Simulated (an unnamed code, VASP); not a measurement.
# Na15In11O24 (partly crystallised 42In2O3-58Na2O (mol %)): VASP beside the unnamed code

Aim: how closely do two programs agree when they are given the same cell, functional and k mesh? Of the first pair: The structure shown is the start of the unnamed-code relaxation below; VASP solves that cell, so the two are compared at the walk's first step.

Main program and level: unnamed code; plane waves, with VASP 6.6.1 beside it; LDA.

### Step 1. The starting structure

The cell holds 100 atoms: 22 In, 30 Na and 48 O. Cell: a = 10.882 Å, b = 10.882 Å, c = 10.882 Å, α = 90.0°, β = 90.0°, γ = 90.0°. As first built, before any earlier steps moved the atoms or strained the cell (in the runner's words): 100 atoms (22 Sc, 30 Na, 48 O) placed at random at 3.37 g/cm^3, melted at 5000 K for 10 ps at fixed volume with the Morse and Coulomb pair potential with partial charges (Pedone, Malavasi, Menziani, Cormack and Segre, J. Phys. Chem. B 110, 11780 (2006)). Quenched from 5000 K to 300 K at 20 K/ps and fixed volume, held 10 ps at zero pressure, then minimised at fixed cell. Then Sc was replaced by In and the cell scaled by 1.021 (the potential has no terms for the new elements, so the cell is a start for a DFT relaxation).

### Step 2. The unnamed code: relaxation, LDA

The unnamed code runs on its default PAW (the set named soft_2) files.

The two programs are compared at the cell with which this relaxation starts, whose forces are those of its first step.

Contents of input.yaml:

```yaml
crystal:
  lattice:
    - [10.88246, 0.0, 0.0]
    - [0.0, 10.88246, 0.0]
    - [0.0, 0.0, 10.88246]
  atoms:
    - { symbol: In, position: [0.30132, 0.31981, 0.08557] }
    - { symbol: In, position: [0.67138, 0.47242, 0.596] }
    - { symbol: In, position: [0.90629, 0.76488, 0.31855] }
    - { symbol: In, position: [0.37738, 0.3916, 0.79274] }
    - { symbol: In, position: [0.84847, 0.04694, 0.2223] }
    - { symbol: In, position: [0.00197, 0.26226, 0.52619] }
    - { symbol: In, position: [0.35397, 0.04402, 0.20426] }
    - { symbol: In, position: [0.21919, 0.52318, 0.29515] }
    - { symbol: In, position: [0.10422, 0.03854, 0.06101] }
    - { symbol: In, position: [0.40185, 0.76711, 0.32155] }
    - { symbol: In, position: [0.54004, 0.28653, 0.26575] }
    - { symbol: In, position: [0.1232, 0.72457, 0.49854] }
    - { symbol: In, position: [0.66482, 0.80154, 0.15764] }
    - { symbol: In, position: [0.72364, 0.52181, 0.28735] }
    - { symbol: In, position: [0.89102, 0.40461, 0.76832] }
    - { symbol: In, position: [0.7989, 0.04893, 0.88903] }
    - { symbol: In, position: [0.38676, 0.71696, 0.62645] }
    - { symbol: In, position: [0.5874, 0.00314, 0.37793] }
    - { symbol: In, position: [0.03237, 0.2855, 0.23927] }
    - { symbol: In, position: [0.18811, 0.17975, 0.73704] }
    - { symbol: In, position: [0.48438, 0.55424, 0.12811] }
    - { symbol: In, position: [0.24755, 0.89776, 0.8266] }
    - { symbol: Na, position: [0.60443, 0.29699, 0.93362] }
    - { symbol: Na, position: [0.64937, 0.7535, 0.47069] }
    - { symbol: Na, position: [0.18325, 0.46195, 0.59894] }
    - { symbol: Na, position: [0.93369, 0.80427, 0.00564] }
    - { symbol: Na, position: [0.97676, 0.54914, 0.13003] }
    - { symbol: Na, position: [0.95278, 0.50135, 0.44543] }
    - { symbol: Na, position: [0.94146, 0.69235, 0.80126] }
    - { symbol: Na, position: [0.526, 0.97452, 0.68802] }
[... 64 atom lines left out ...]
    - { symbol: O, position: [0.61844, 0.40292, 0.41396] }
    - { symbol: O, position: [0.56707, 0.66069, 0.27279] }
    - { symbol: O, position: [0.09498, 0.04642, 0.86661] }
    - { symbol: O, position: [0.44693, 0.19675, 0.10861] }
    - { symbol: O, position: [0.80042, 0.63084, 0.4244] }
    - { symbol: O, position: [0.62849, 0.42457, 0.14499] }
kpoints:
  mp_grid: { grid: [1, 1, 1] }
hamiltonian:
  xc: lda
scf:
  occupations: { method: gaussian, width: 0.05 }
output:
  forces: true
relax:
  f_tol: 0.05
  max_steps: 150
  cell: {}
```

The run is started by

```console
dft run input.yaml --threads 4 --pin off --max-ram 8192MiB --backend cpu --events-out ev --progress --plain --runs-dir out
```

Numbers of over 12 decimals in the logs are rounded to 6 here.

The log of the run:

```text
Engine: dft, x86_64-unknown-linux-gnu
Pseudopotentials: kind: paw
Pseudopotential: In, paw, valence charge 13, recommended cutoff 420 eV (normal), In.paw
Pseudopotential: Na, paw, valence charge 9, recommended cutoff 420 eV (normal), Na.paw
Pseudopotential: O, paw, valence charge 6, recommended cutoff 420 eV (normal), O.paw
Functional definition: SPW92
  exchange = slater_x
  correlation = pw_c
Crystal: 100 atoms, lattice volume = 1288.787 Å³
Basis set: ecut = 420 eV, 25269 PW (Γ)
Bands: 522, of which v1, the nominal top of the filled ones, is band 422 counted from 1 (421 counted from 0)
Symmetry: 1 space group operations
Space group: P1 (ITA 1), of the structure as read, at distance tolerance 1.1e-4 Å
k-points: 1
Non-local potential: In, projectors of the file, l = 0: 2, l = 1: 2, l = 2: 2, l = 3: 2
Non-local potential: Na, projectors of the file, l = 0: 3, l = 1: 2, l = 2: 1
Non-local potential: O, projectors of the file, l = 0: 2, l = 1: 2, l = 2: 1
PAW form: soft (Blöchl's): semilocal exchange-correlation on the pseudo side does not see the compensation charge
PAW frozen core: In, regenerated for the run's functional, and the local potential with it (the file was generated under x = pbe(κ = 0.804, μ = 0.219515), c = pbe(β = 0.066725))
PAW frozen core: Na, regenerated for the run's functional, and the local potential with it (the file was generated under x = pbe(κ = 0.804, μ = 0.219515), c = pbe(β = 0.066725))
PAW frozen core: O, regenerated for the run's functional, and the local potential with it (the file was generated under x = pbe(κ = 0.804, μ = 0.219515), c = pbe(β = 0.066725))
PAW one-centre angular grid: In, 590 points (default); XC on 64 Gauss nodes
PAW one-centre angular grid: Na, 110 points (default); XC on 64 Gauss nodes
PAW one-centre angular grid: O, 110 points (default); XC on 64 Gauss nodes
Initial density: superposition of atomic densities (neutral atoms: chi_scale 0, normalization atom), corrected by the library's trained network
Initial wavefunctions: pseudopotential atomic-orbital guess
Functional: x = slater, c = lda
SCF iter   1: F=—  HF=-190736.439223 eV  |F-HF|=—  |Δ(HF+E_count)|=         —  Δρ=1.82e-2  dr2=3.71e0  ethr=1.77e-3  ⟨swp⟩=6.0  Hψ=2101  notcnv=0  defer=26
preconditioner: auto → Resta (q_TF=auto, 2.542 Å⁻¹)  ε∞=3.5  [insulator: Δε(μ)=0.707 eV  Ē_g=18.373 eV  σ=0.050 eV  W_gap=1.00  n_scr=364 (ndim 8)  ℏωp=29.0 eV  f_vac=0.057  D(μ)=0.00/eV (n_scr^D=0)  ε∞_Penn≈3.5]
SCF iter   2: F=—  HF=-190735.398132 eV  |F-HF|=—  |Δ(HF+E_count)|=    1.04e0  Δρ=5.63e-3  dr2=1.94e-1  ethr=4.40e-4  ⟨swp⟩=2.0  Hψ=888  notcnv=0  defer=92
SCF iter   3: F=—  HF=-190735.336656 eV  |F-HF|=—  |Δ(HF+E_count)|=   6.15e-2  Δρ=1.94e-3  dr2=4.28e-2  ethr=2.29e-5  ⟨swp⟩=2.0  Hψ=722  notcnv=0  defer=92
SCF iter   4: F=—  HF=-190735.327877 eV  |F-HF|=—  |Δ(HF+E_count)|=   8.78e-3  Δρ=1.16e-3  dr2=1.53e-2  ethr=5.08e-6  ⟨swp⟩=2.0  Hψ=697  notcnv=0  defer=92
SCF iter   5: F=—  HF=-190735.323928 eV  |F-HF|=—  |Δ(HF+E_count)|=   3.95e-3  Δρ=4.14e-4  dr2=2.14e-3  ethr=1.82e-6  ⟨swp⟩=2.0  Hψ=706  notcnv=0  defer=92
SCF iter   6: F=—  HF=-190735.323453 eV  |F-HF|=—  |Δ(HF+E_count)|=   4.75e-4  Δρ=9.83e-5  dr2=1.59e-4  ethr=2.53e-7  ⟨swp⟩=2.0  Hψ=706  notcnv=0  defer=92
SCF iter   7: F=—  HF=-190735.323448 eV  |F-HF|=—  |Δ(HF+E_count)|=   5.02e-6  Δρ=6.73e-5  dr2=5.94e-5  ethr=1.89e-8  ⟨swp⟩=2.0  Hψ=731  notcnv=0  defer=92
SCF iter   8: F=—  HF=-190735.321122 eV  |F-HF|=—  |Δ(HF+E_count)|=   2.33e-3  Δρ=1.57e-5  dr2=3.32e-6  ethr=7.04e-9  ⟨swp⟩=2.0  Hψ=798  notcnv=0  defer=92
SCF iter   9: F=—  HF=-190735.321122 eV  |F-HF|=—  |Δ(HF+E_count)|=   1.11e-7  Δρ=9.26e-6  dr2=1.00e-6  ethr=3.93e-10  ⟨swp⟩=2.0  Hψ=724  notcnv=0  defer=92
SCF iter  10: F=—  HF=-190735.321122 eV  |F-HF|=—  |Δ(HF+E_count)|=   1.10e-7  Δρ=3.26e-6  dr2=1.27e-7  ethr=1.19e-10  ⟨swp⟩=2.0  Hψ=717  notcnv=0  defer=92
SCF iter  11: F=-190735.321122 eV  HF=-190735.321122 eV  |F-HF|=3.45e-8  |Δ(HF+E_count)|=   2.40e-8  Δρ=1.94e-6  dr2=4.52e-8  ethr=1.18e-11  ⟨swp⟩=3.0  Hψ=1370  notcnv=0
SCF 1 converged in 11 iterations: F = -190735.321122 eV  dr2 = 4.52e-8
  greatest PAW one-centre occupation: 1.000 electrons in one spin orbital (limit 2), on the Na atom at site 50 (counted from 0), in its partial waves of l = 1
relax step   1: F+E_penalty+E_count = -190735.32112192 eV  Δ(F+E_penalty+E_count) = +0.000e0 eV  max|allowed force component| = 1.128e0 eV/Å  Δτ_max = 0.0000 Å  P = -3.071 GPa  Ω = 1288.787 Å³  (11 SCF iters, dr2 threshold 1.00e-7 eV, accepted)
Crystal: 100 atoms, lattice volume = 1247.308 Å³
Basis set: ecut = 420 eV, 24389 PW (Γ)
Initial density: handed on by an earlier stage of this run
Initial wavefunctions: those handed on with the density
iter 1 solved again at ethr=8.73e-5 eV; its pass at ethr=3.10e-3 eV (dr2=7.37e-1 eV) is discarded
[...]
-0.000215      -0.002260       0.003841
        0.003495       0.003842      -0.001034
  P = ⅓ Tr σ = -0.0012 GPa (-0.012 kbar)
--- Relaxed structure (17 steps of the walk, 17 accepted, 3 SCFs on fresh bases) ---
  F+E_penalty+E_count = -190745.58111825 eV   max|allowed force component| = 4.667e-3 eV/Å   (the final SCF, on the basis selected at the relaxed cell)
  cell:  # Å, volume = 1200.5367 Å³
    - [11.108495, -0.444989, 0.897080]
    - [-0.444989, 10.614252, 0.446085]
    - [0.897080, 0.446085, 10.293447]
  atoms:
    - { symbol: In, position: [0.323263, 0.330020, 0.086387] }
    - { symbol: In, position: [0.667462, 0.463893, 0.601301] }
    - { symbol: In, position: [0.917914, 0.777152, 0.313631] }
    - { symbol: In, position: [0.388611, 0.409202, 0.762674] }
    - { symbol: In, position: [0.862067, 0.060265, 0.214440] }
    - { symbol: In, position: [-0.000591722, 0.241188, 0.546452] }
    - { symbol: In, position: [0.361116, 0.048418, 0.211445] }
    - { symbol: In, position: [0.220533, 0.536873, 0.287557] }
    - { symbol: In, position: [0.144610, 0.088581, 0.051085] }
    - { symbol: In, position: [0.403765, 0.772465, 0.328716] }
    - { symbol: In, position: [0.547474, 0.287206, 0.260021] }
    - { symbol: In, position: [0.122195, 0.734855, 0.494112] }
    - { symbol: In, position: [0.683583, 0.809086, 0.157351] }
    - { symbol: In, position: [0.735784, 0.523411, 0.285298] }
    - { symbol: In, position: [0.896519, 0.427543, 0.753819] }
    - { symbol: In, position: [0.776958, 0.025373, 0.862440] }
    - { symbol: In, position: [0.363385, 0.700467, 0.649170] }
    - { symbol: In, position: [0.589290, 0.00828709, 0.381823] }
    - { symbol: In, position: [0.036306, 0.308488, 0.244471] }
    - { symbol: In, position: [0.205781, 0.178815, 0.722286] }
    - { symbol: In, position: [0.500840, 0.566152, 0.127164] }
    - { symbol: In, position: [0.248103, 0.892963, 0.845163] }
    - { symbol: Na, position: [0.612377, 0.348670, 0.926528] }
    - { symbol: Na, position: [0.623075, 0.725558, 0.468428] }
    - { symbol: Na, position: [0.175548, 0.464334, 0.602132] }
    - { symbol: Na, position: [0.970266, 0.867219, 0.00607117] }
    - { symbol: Na, position: [1.007438, 0.581705, 0.102717] }
    - { symbol: Na, position: [0.947522, 0.503957, 0.442574] }
    - { symbol: Na, position: [0.901091, 0.697620, 0.817112] }
    - { symbol: Na, position: [0.507717, 0.961166, 0.685347] }
    - { symbol: Na, position: [0.637037, 0.821154, 0.810629] }
    - { symbol: Na, position: [0.184649, 0.812141, 0.159070] }
    - { symbol: Na, position: [0.105916, 0.637659, 0.799157] }
    - { symbol: Na, position: [0.824589, 0.979973, 0.524395] }
    - { symbol: Na, position: [-0.030192, 0.185080, 0.895460] }
    - { symbol: Na, position: [0.038783, 0.937353, 0.675038] }
    - { symbol: Na, position: [0.092367, 0.018558, 0.369535] }
    - { symbol: Na, position: [0.289121, 0.623294, 0.966920] }
    - { symbol: Na, position: [0.760654, 0.573936, 0.988864] }
    - { symbol: Na, position: [0.552514, 0.609979, 0.828751] }
    - { symbol: Na, position: [0.843633, 0.701847, 0.606723] }
    - { symbol: Na, position: [0.270654, 0.254609, 0.412982] }
    - { symbol: Na, position: [0.684525, 0.191201, 0.701913] }
    - { symbol: Na, position: [0.485052, 0.211029, 0.568038] }
    - { symbol: Na, position: [0.439409, 0.486353, 0.453550] }
    - { symbol: Na, position: [0.303520, 0.981283, 0.526510] }
    - { symbol: Na, position: [0.827757, 0.329111, 0.076251] }
    - { symbol: Na, position: [0.116379, 0.400827, 0.919118] }
    - { symbol: Na, position: [0.459505, 0.856062, 1.007218] }
    - { symbol: Na, position: [0.765496, 0.252918, 0.413814] }
    - { symbol: Na, position: [0.626037, 0.093039, 0.065338] }
    - { symbol: Na, position: [0.432517, 0.130493, 0.887231] }
    - { symbol: O, position: [0.698288, 0.159254, 0.241272] }
    - { symbol: O, position: [0.264252, 0.541059, 0.771777] }
    - { symbol: O, position: [0.00724374, 0.594000, 0.631410] }
    - { symbol: O, position: [0.322155, 0.324945, 0.605900] }
    - { symbol: O, position: [0.259778, 0.894942, 0.340086] }
    - { symbol: O, position: [0.785265, 0.221584, 0.879966] }
    - { symbol: O, position: [0.740266, 0.542108, 0.762337] }
    - { symbol: O, position: [0.974156, 0.845600, 0.479871] }
    - { symbol: O, position: [0.523449, 0.925534, 0.210039] }
    - { symbol: O, position: [0.283541, 0.626302, 0.455517] }
    - { symbol: O, position: [0.509865, 0.575951, 0.628365] }
    - { symbol: O, position: [0.939540, 0.499535, 0.921953] }
    - { symbol: O, position: [0.338861, 0.049923, 0.722567] }
    - { symbol: O, position: [0.437609, 0.129995, 0.372752] }
    - { symbol: O, position: [0.128676, 0.111957, 0.559128] }
    - { symbol: O, position: [0.412745, 0.785044, 0.813326] }
    - { symbol: O, position: [0.549627, 0.323548, 0.732542] }
    - { symbol: O, position: [0.385455, 0.415047, 0.258634] }
    - { symbol: O, position: [0.888037, 0.418901, 0.254310] }
    - { symbol: O, position: [0.211119, 0.175935, 0.210822] }
    - { symbol: O, position: [0.129780, 0.754987, 0.961330] }
    - { symbol: O, position: [0.938199, 0.153816, 0.382521] }
    - { symbol: O, position: [0.835368, 0.692890, 0.164299] }
    - { symbol: O, position: [0.347561, 0.678562, 0.166486] }
[...]
- { symbol: O, position: [0.648855, 0.076144, 0.540666] }
    - { symbol: O, position: [0.109852, 0.380611, 0.406953] }
    - { symbol: O, position: [0.613619, 0.384700, 0.419959] }
    - { symbol: O, position: [0.567075, 0.657802, 0.286489] }
    - { symbol: O, position: [0.096997, 0.033461, 0.870263] }
    - { symbol: O, position: [0.470831, 0.209951, 0.096791] }
    - { symbol: O, position: [0.777586, 0.608426, 0.451191] }
    - { symbol: O, position: [0.648490, 0.439602, 0.134396] }
```

The job ended after 3.7 min (4 threads of Intel Xeon Platinum 8375C at 2.90GHz (Ice Lake), shared host; peak memory 2 GiB).

### Step 3. VASP: single point, LDA, start cell, pair 1

The same cell, functional (in two slightly different forms), mesh and smearing now go to VASP, with its own data sets.

Lines of VASP's logs that name or quote its potential files are left out.

Contents of INCAR:

```
SYSTEM = Na15In11O24
PREC = Accurate
ENCUT = 520
EDIFF = 1E-06
NELM = 120
ISMEAR = 0
SIGMA = 0.05
LREAL = Auto
ALGO = Normal
GGA = CA
NBANDS = 464
LORBIT = 11
LWAVE = .FALSE.
LCHARG = .FALSE.
ISIF = 2
LASPH = .TRUE.
GGA_COMPAT = .FALSE.
EFERMI = MIDGAP
NCORE = 2
```

Contents of POSCAR:

```
Na15In11O24
1.0
   10.8824600000      0.0000000000      0.0000000000
    0.0000000000     10.8824600000      0.0000000000
    0.0000000000      0.0000000000     10.8824600000
In Na O
22 30 48
Direct
    0.3013197384      0.3198082051      0.0855688879
    0.6713831248      0.4724207578      0.5959957583
    0.9062932462      0.7648822049      0.3185492986
    0.3773779090      0.3916026340      0.7927435525
    0.8484662475      0.0469379166      0.2223026779
    0.0019664671      0.2622568794      0.5261861748
    0.3539732744      0.0440157832      0.2042644770
    0.2191875734      0.5231813395      0.2951538531
    0.1042227585      0.0385390803      0.0610064269
    0.4018484791      0.7671059668      0.3215541339
    0.5400433358      0.2865344784      0.2657487370
    0.1231982475      0.7245696286      0.4985361766
    0.6648221082      0.8015375200      0.1576389897
    0.7236415296      0.5218121638      0.2873523082
    0.8910209640      0.4046143978      0.7683189279
    0.7989002487      0.0489319510      0.8890269296
    0.3867599789      0.7169610548      0.6264484317
    0.5874039509      0.0031426718      0.3779292550
    0.0323731950      0.2854961103      0.2392657543
    0.1881100413      0.1797479614      0.7370392356
    0.4843757753      0.5542404934      0.1281144153
    0.2475543214      0.8977565734      0.8265961924
    0.6044313510      0.2969916728      0.9336216260
    0.6493660441      0.7534969115      0.4706932072
    0.1832490080      0.4619543743      0.5989362699
    0.9336859497      0.8042666823      0.0056421067
    0.9767644448      0.5491405436      0.1300257479
    0.9527808970      0.5013480408      0.4454323747
    0.9414599273      0.6923526482      0.8012618470
    0.5260023928      0.9745223047      0.6880245827
[... 64 atom lines left out ...]
    0.6184355376      0.4029236037      0.4139597113
    0.5670684753      0.6606870138      0.2727875866
    0.0949785251      0.0464233271      0.8666055285
    0.4469301978      0.1967477942      0.1086059586
    0.8004164500      0.6308408209      0.4243985275
    0.6284884116      0.4245731204      0.1449856007
```

Contents of KPOINTS:

```
Automatic mesh
0
Gamma
1 1 1
0 0 0
```

The projector-augmented-wave data sets are In_d, Na_pv and O (LDA family, release 64).

The run is started by

```console
mpirun -np 8 vasp_gam
```

The log of the run:

```text
[banner, memory and clock lines left out]
running    8 mpi-ranks, on    1 nodes
[...]
LDA part: xc-table for (Slater(with rela. corr.)+CA(PZ))
 , standard interpolation
 POSCAR, INCAR and KPOINTS ok, starting setup
[...]
entering main loop
       N       E                     dE             d eps       ncg     rms          rms(c)
DAV:   1     0.176915843395E+05    0.17692E+05   -0.35758E+05   928   0.266E+03
DAV:   2     0.444754901134E+04   -0.13244E+05   -0.12802E+05   928   0.833E+02
DAV:   3     0.259458353907E+03   -0.41881E+04   -0.39368E+04   928   0.369E+02
DAV:   4    -0.583923673887E+03   -0.84338E+03   -0.81323E+03  1232   0.155E+02
[...]
DAV:  18    -0.538641863700E+03    0.31406E-06   -0.33372E-05  1312   0.188E-02    0.125E-02
DAV:  19    -0.538641864038E+03   -0.33755E-06   -0.11920E-05  1008   0.111E-02    0.883E-03
DAV:  20    -0.538641863684E+03    0.35389E-06   -0.82458E-07   576   0.920E-03
   1 F= -.53864186E+03 E0= -.53864186E+03  d E =-.872567E-37
```

OUTCAR, selected parts (step 3):

```text
  FREE ENERGIE OF THE ION-ELECTRON SYSTEM (eV)
  ---------------------------------------------------
  free  energy   TOTEN  =      -538.6418636841 eV

  energy  without entropy=     -538.6418636841  energy(sigma->0) =     -538.64186368
```

The run ends at a pressure of -2.68 GPa, with forces up to 1.2 eV/Å.

[end of part 1 of 2]

[Lines on the potential files, build, host, timing and source positions are cut from VASP's logs without a mark.]

[Logs are printed without paths, hosts, clocks, repeated set-up lines and the standing remarks that a program may print on its own settings, such as how far it seeks lower states.]

[Hosts, paths, dates, database ids (printed as entryN), source tags and the programs' standing remarks are cut or masked in the printed files.]

[VASP runs that did not converge can be left out without a line of their own.]
